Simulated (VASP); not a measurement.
# CaZn (Pm-3m) in VASP: a series of runs

Runs on CaZn. Level: LDA. Tasks: single point, relaxation of cell and atoms.

Everything below comes from runs of VASP 6.6.1. Logs are shortened: lines on timing, memory, paths and dates and some standing lists are left out, and cuts for length are marked.

### 1 The cell of the first run

The structure is cubic, space group Pm-3m (No. 221). Conventional cell: a = 3.547 Å, b = 3.547 Å, c = 3.547 Å, α = 90.00°, β = 90.00°, γ = 90.00°. Ca (site symmetry m-3m) has 8 Zn at 3.07 Å and 6 Ca at 3.55 Å within 4.0 Å. Zn (site symmetry m-3m) has 8 Ca at 3.07 Å and 6 Zn at 3.55 Å within 4.0 Å.

### 2 Single point, LDA

The input, INCAR:

```
ALGO = Fast
EDIFF = 1E-6
ENCUT = 520
ISIF = 2
ISMEAR = 0
LASPH = T
LCHARG = F
LREAL = F
LWAVE = F
NBANDS = 18
NELM = 60
PREC = Accurate
SIGMA = 0.1
```

The input, KPOINTS:

```
k-points
0
Gamma
  10 10 10
```

The input, POSCAR:

```
CaZn
1.0
    3.5473020391      0.0000000000      0.0000000000
    0.0000000000      3.5473020391      0.0000000000
    0.0000000000      0.0000000000      3.5473020391
Ca Zn
1 1
Direct
    0.0000000000      0.0000000000      0.0000000000
    0.5000000000      0.5000000000      0.5000000000
```

Potentials or basis: VASP PAW LDA potentials, release 64 (Ca_sv, Zn).

Run with:

```
cat potpaw_LDA.64/Ca_sv/POTCAR potpaw_LDA.64/Zn/POTCAR > POTCAR
mpirun -np 1 vasp_std > vasp.out
```

OUTCAR:

```text
EDIFF = 1E-6
   ENCUT = 520
   ISIF = 2
   ISMEAR = 0
   LASPH = T
   LREAL = F
   NELM = 60
   PREC = Accurate

 ion  position               nearest neighbor table
   1  0.000  0.000  0.000-   2 3.07   2 3.07   2 3.07   2 3.07   2 3.07   2 3.07   2 3.07   2 3.07

   2  0.500  0.500  0.500-   1 3.07   1 3.07   1 3.07   1 3.07   1 3.07   1 3.07   1 3.07   1 3.07

  LATTYP: Found a simple cubic cell.
 ALAT       =     3.5473020391

  Lattice vectors:

 A1 = (   3.5473020391,   0.0000000000,   0.0000000000)
 A2 = (   0.0000000000,   3.5473020391,   0.0000000000)
 A3 = (   0.0000000000,   0.0000000000,   3.5473020391)

Analysis of symmetry for initial positions (statically):
=====================================================================
 Subroutine PRICEL returns:
 Original cell was already a primitive cell.

 Routine SETGRP: Setting up the symmetry group for a
 simple cubic supercell.

 Subroutine GETGRP returns: Found 48 space group operations
 (whereof 48 operations were pure point group operations)
 out of a pool of 48 trial point group operations.

The static configuration has the point symmetry O_h .

Analysis of symmetry for dynamics (positions and initial velocities):
=====================================================================
 Subroutine PRICEL returns:
 Original cell was already a primitive cell.

 Routine SETGRP: Setting up the symmetry group for a
 simple cubic supercell.

 Subroutine GETGRP returns: Found 48 space group operations
 (whereof 48 operations were pure point group operations)
 out of a pool of 48 trial point group operations.

The dynamic configuration has the point symmetry O_h .

 Subroutine INISYM returns: Found 48 space group operations
 (whereof 48 operations are pure point group operations),
 and found     1 'primitive' translations

----------------------------------------------------------------------------------------

                                     Primitive cell

  volume of cell :      44.6369

  direct lattice vectors                    reciprocal lattice vectors
     3.547302039  0.000000000  0.000000000     0.281904385  0.000000000  0.000000000
     0.000000000  3.547302039  0.000000000     0.000000000  0.281904385  0.000000000
     0.000000000  0.000000000  3.547302039     0.000000000  0.000000000  0.281904385

  length of vectors
     3.547302039  3.547302039  3.547302039     0.281904385  0.281904385  0.281904385

  position of ions in fractional coordinates (direct lattice)
     0.000000000  0.000000000  0.000000000
     0.500000000  0.500000000  0.500000000

  ion indices of the primitive-cell ions
   primitive index   ion index
                 1           1
                 2           2

----------------------------------------------------------------------------------------

 KPOINTS: k-points

Automatic generation of k-mesh.
 Grid dimensions read from file:
 generate k-points for:   10   10   10

 Generating k-lattice:

  Cartesian coordinates                     Fractional coordinates (reciprocal lattice)
     0.028190439  0.000000000  0.000000000     0.100000000  0.000000000  0.000000000
     0.000000000  0.028190439  0.000000000     0.000000000  0.100000000  0.000000000
     0.000000000  0.000000000  0.028190439     0.000000000  0.000000000  0.100000000

  Length of vectors
     0.028190439  0.028190439  0.028190439

  Shift w.r.t. Gamma in fractional coordinates (k-lattice)
     0.000000000  0.000000000  0.000000000

 Subroutine IBZKPT returns following result:
 ===========================================

 Found     56 irreducible k-points:

 Following reciprocal coordinates:
            Coordinates               Weight
  0.000000  0.000000  0.000000      1.000000
  0.100000  0.000000  0.000000      6.000000
  0.200000  0.000000  0.000000      6.000000
  0.300000  0.000000  0.000000      6.000000
  0.400000  0.000000  0.000000      6.000000
  0.500000  0.000000  0.000000      3.000000
[... 16 lines left out ...]
  0.200000  0.100000  0.100000     24.000000
  0.300000  0.100000  0.100000     24.000000
 [... further k-points ...]
   k-points           NKPTS =     56   k-points in BZ     NKDIM =     56   number of bands    NBANDS=     18
   number of dos      NEDOS =    301   number of ions     NIONS =      2
   total plane-waves  NPLWV =  21952
   dimension x,y,z NGX =    28 NGY =   28 NGZ =   28
   dimension x,y,z NGXF=    56 NGYF=   56 NGZF=   56
   ions per type =               1   1
   NGX,Y,Z   is equivalent  to a cutoff of  13.12, 13.12, 13.12 a.u.
   NGXF,Y,Z  is equivalent  to a cutoff of  26.24, 26.24, 26.24 a.u.
 SYSTEM =  unknown system
   PREC   = accura    normal or accurate (medium, high low for compatibility)
   ISTART =      0    job   : 0-new  1-cont  2-samecut
   ICHARG =      2    charge: 1-file 2-atom 10-const
   ISPIN  =      1    spin polarized calculation?
   LNONCOLLINEAR =      F non collinear calculations
   LSORBIT =      F    spin-orbit coupling
   LASPH  =      T    aspherical Exc in radial PAW
   ENCUT  =  520.0 eV  38.22 Ry    6.18 a.u.   6.60  6.60  6.60*2*pi/ulx,y,z
   NELM   =     60;   NELMIN=  2; NELMDL= -5     # of ELM steps
   EDIFF  = 0.1E-05   stopping-criterion for ELM
   LREAL  =      F    real-space projection
   EDIFFG = 0.1E-04   stopping-criterion for IOM
   NSW    =      0    number of steps for IOM
   IBRION =     -1    ionic relax: 0-MD 1-quasi-New 2-CG
   NFREE  =      0    steps in history (QN), initial steepest desc. (CG)
   ISIF   =      2    stress and relaxation
   ISYM   =      2    0-nonsym 1-usesym 2-fastsym
   POTIM  = 0.5000    time-step for ionic-motion
   TEBEG  =    0.0;   TEEND  =   0.0 temperature during run
   PSTRESS=    0.0 pullay stress
   NELECT =      22.0000    total number of electrons
   NUPDOWN=      -1.0000    fix difference up-down
   EMIN   =  10.00;   EMAX   =-10.00  energy-range for DOS
   EFERMI =   0.00;   METHOD = LEGACY
   ISMEAR =     0;   SIGMA  =   0.10  broadening in eV -4-tet -1-fermi 0-gaus
   EFERMI_NEDOS =   21; number of points for ismear=-14 and -15
   IALGO  =     68    algorithm
   IMIX   =      4    mixing-type and parameters
     AMIX     =   0.40;   BMIX     =  1.00
     AMIX_MAG =   1.60;   BMIX_MAG =  1.00
  volume/ion in A,a.u.               =      22.32       150.61
  Fermi-wavevector in a.u.,A,eV,Ry     =   1.293156  2.443710 22.752373  1.672252
  Thomas-Fermi vector in A             =   2.424819
   LORBIT       =      0    0 simple, 1 ext, 2 COOP (PROOUT), +10 PAW based schemes
   GGA     = CA    functional components
   LHFCALC =     F    Hartree Fock is set to
   AEXX    =    0.0000 exact exchange contribution
   IVDW    =     0    specifies the selected vdW correction
   LEPSILON=     F    determine dielectric tensor
   LRPA    =     F    only Hartree local field effects (RPA)
 non-spin polarized calculation
 RMM-DIIS sequential band-by-band and
 Gauss-broadening in eV      SIGMA  =   0.10
  energy-cutoff  :      520.00
  volume of cell :       44.64
 maximum number of plane-waves:      1228
 NGX is ok and might be reduce to    28
   NGX = 13   NGY = 13   NGZ = 13

 number of electron      22.0000010 magnetization

 Free energy of the ion-electron system (eV)
  ---------------------------------------------------
  ext. energy  EPLUGINS =         0.00000000
  ---------------------------------------------------
  free energy    TOTEN  =        -4.56877056 eV

  energy without entropy =       -4.56296881  energy(sigma->0) =       -4.56586968

 E-fermi :   2.7227     XC(G=0): -10.1656

 val. band max:        2.7164968022   @ k =   0.3000   0.2000   0.2000
 cond. band min:       2.7240058664   @ k =   0.4000   0.4000   0.0000
 fundamental gap:      0.0075090642
 Fermi energy:         2.7226937668

 k-point     1 :       0.0000    0.0000    0.0000
  band No.  band energies     occupation
      1     -37.5769      2.00000
      2     -18.8214      2.00000
      3     -18.8214      2.00000
      4     -18.8214      2.00000
      5      -4.4838      2.00000
      6      -4.4838      2.00000
[... 10 lines left out ...]
     17       7.6840      0.00000
     18       7.6841      0.00000

 k-point     2 :       0.1000    0.0000    0.0000
  band No.  band energies     occupation
      1     -37.5750      2.00000
      2     -18.8449      2.00000
      3     -18.8194      2.00000
      4     -18.8194      2.00000
      5      -4.4796      2.00000
      6      -4.4681      2.00000
[... 10 lines left out ...]
     17       8.5577      0.00000
     18       8.5577      0.00000

 k-point     3 :       0.2000    0.0000    0.0000
  band No.  band energies     occupation
      1     -37.5702      2.00000
      2     -18.9059      2.00000
      3     -18.8143      2.00000
      4     -18.8143      2.00000
      5      -4.4687      2.00000
      6      -4.4303      2.00000
[... 10 lines left out ...]
     17       9.5415      0.00000
     18       9.5419      0.00000

 k-point     4 :       0.3000    0.0000    0.0000
  band No.  band energies     occupation
      1     -37.5642      2.00000
      2     -18.9800      2.00000
      3     -18.8080      2.00000
      4     -18.8080      2.00000
      5      -4.4553      2.00000
      6      -4.3867      2.00000
[... 375 lines left out ...]
      4     -18.8387      2.00000
      5      -4.4537      2.00000
      6      -4.4537      2.00000
[... 10 lines left out ...]
     17       8.5493      0.00000
     18       8.7523      0.00000

 k-point    23 :       0.2000    0.1000    0.1000
  band No.  band energies     occupation
      1     -37.5666      2.00000
      2     -18.9009      2.00000
      3     -18.8363      2.00000
      4     -18.8333      2.00000
      5      -4.4446      2.00000
      6      -4.4135      2.00000
[... 10 lines left out ...]
     17       9.2437      0.00000
     18       9.4850      0.00000

 k-point    24 :       0.3000    0.1000    0.1000
  band No.  band energies     occupation
      1     -37.5606      2.00000
      2     -18.9737      2.00000
      3     -18.8291      2.00000
      4     -18.8266      2.00000
      5      -4.4334      2.00000
      6      -4.3688      2.00000
[... 10 lines left out ...]
     17       9.8261      0.00000
     18      10.4131      0.00000

 [... further k-points ...]

------------------------ aborting loop because EDIFF is reached ----------------------------------------

  FORCE on cell =-STRESS in cart. coord.  units (eV):
  Direction    XX          YY          ZZ          XY          YZ          ZX
  --------------------------------------------------------------------------------------
  -------------------------------------------------------------------------------------
  Total        0.0519011      0.0519011      0.0519011      0.0000000     -0.0000000     -0.0000000
  in kB        1.8629120      1.8629120      1.8629120      0.0000000     -0.0000000     -0.0000000
  external PRESSURE =       1.8629120 kB  Pullay stress =       0.0000000 kB

 VOLUME and BASIS-vectors are now :
 -----------------------------------------------------------------------------
  energy-cutoff  :      520.00
  volume of cell :       44.64
      direct lattice vectors                 reciprocal lattice vectors
     3.547302039  0.000000000  0.000000000     0.281904385  0.000000000  0.000000000
     0.000000000  3.547302039  0.000000000     0.000000000  0.281904385  0.000000000
     0.000000000  0.000000000  3.547302039     0.000000000  0.000000000  0.281904385

 POSITION                                       TOTAL-FORCE (eV/Angst)
 -----------------------------------------------------------------------------------
      0.00000      0.00000      0.00000         0.000000      0.000000      0.000000
      1.77365      1.77365      1.77365         0.000000      0.000000      0.000000
 -----------------------------------------------------------------------------------
    total drift:                                0.000000      0.000000      0.000000

  FREE ENERGIE OF THE ION-ELECTRON SYSTEM (eV)
  ---------------------------------------------------
  free  energy   TOTEN  =        -4.5687705555 eV

  energy  without entropy=       -4.5629688138  energy(sigma->0) =       -4.56586968
```

Run time: 22 s. Hardware: 1 thread of Intel Xeon 6975P-C (Granite Rapids), shared host; peak memory 0.17 GiB.

Results:

```
Free energy            : -4.5688 eV
Pressure               : 0.2 GPa
Band gap on the k mesh : zero (band 11 reaches 4.21 eV, above the bottom of band 12 at 1.92 eV)
```

### 3 Relaxation of cell and atoms, LDA

The input, INCAR:

```
PREC     = Accurate       # precision mode
ENCUT    = 600            # plane-wave cutoff, eV
EDIFF    = 1E-6           # SCF threshold, eV
ISMEAR   = 0              # smearing method
SIGMA    = 0.1            # smearing width, eV
LREAL    = False          # projectors in reciprocal space
LASPH    = True           # aspherical terms in the spheres
NELM     = 100            # most SCF steps
ALGO     = Fast           # electronic algorithm
ISIF     = 3              # what is computed and relaxed
LWAVE    = False          # write WAVECAR
LCHARG   = False          # write CHGCAR
IBRION   = 2              # ionic algorithm
NSW      = 100            # ionic steps
EDIFFG   = -0.005         # ionic threshold
```

The input, KPOINTS:

```
regular mesh
0
Gamma
  10 10 10
```

POSCAR is that of step 2.

Potentials or basis: VASP PAW LDA potentials, release 64 (Ca_sv, Zn).

Run with:

```
cat potpaw_LDA.64/Ca_sv/POTCAR potpaw_LDA.64/Zn/POTCAR > POTCAR
mpirun -np 1 vasp_std > vasp.out
```

Wall time 56 s (1 thread of Intel Xeon 6975P-C (Granite Rapids), shared host); peak memory 0.18 GiB.

It converged, with:

* Free energy: -4.5688 eV
* Relaxed volume: 22.44 Å³/atom
* Relaxed cell: a = 3.553 Å, b = 3.553 Å, c = 3.553 Å, α = 90.00°, β = 90.00°, γ = 90.00°
* Space group after relaxing (to 0.05 Å): Pm-3m (No. 221)
* Energy gained by relaxing: 0.0 meV/atom
* Ionic steps: 6
* Pressure after relaxing: 0.0 GPa
* Band gap on the k mesh: zero (band 11 reaches 4.18 eV, above the bottom of band 12 at 1.91 eV)

Final structure:
```
CELL_PARAMETERS angstrom
3.55350 0.00000 0.00000
0.00000 3.55350 0.00000
0.00000 0.00000 3.55350
ATOMIC_POSITIONS crystal
Ca 0.00000 0.00000 0.00000
Zn 0.50000 0.50000 0.50000
```

Levels at points of the mesh, in eV from the Fermi level:
```
           k point  band 9  band 10  band 11  band 12  band 13  band 14
(0.00, 0.00, 0.00)   -7.02    -6.70     1.48     1.48     4.90     4.94
(0.50, 0.00, 0.00)   -7.00    -4.12    -2.70     2.00     2.55     2.55
(0.50, 0.50, 0.00)   -6.90    -3.31    -0.13    -0.13     1.38     3.85
(0.50, 0.50, 0.50)   -6.90    -0.79    -0.79    -0.79    -0.29     5.17
```
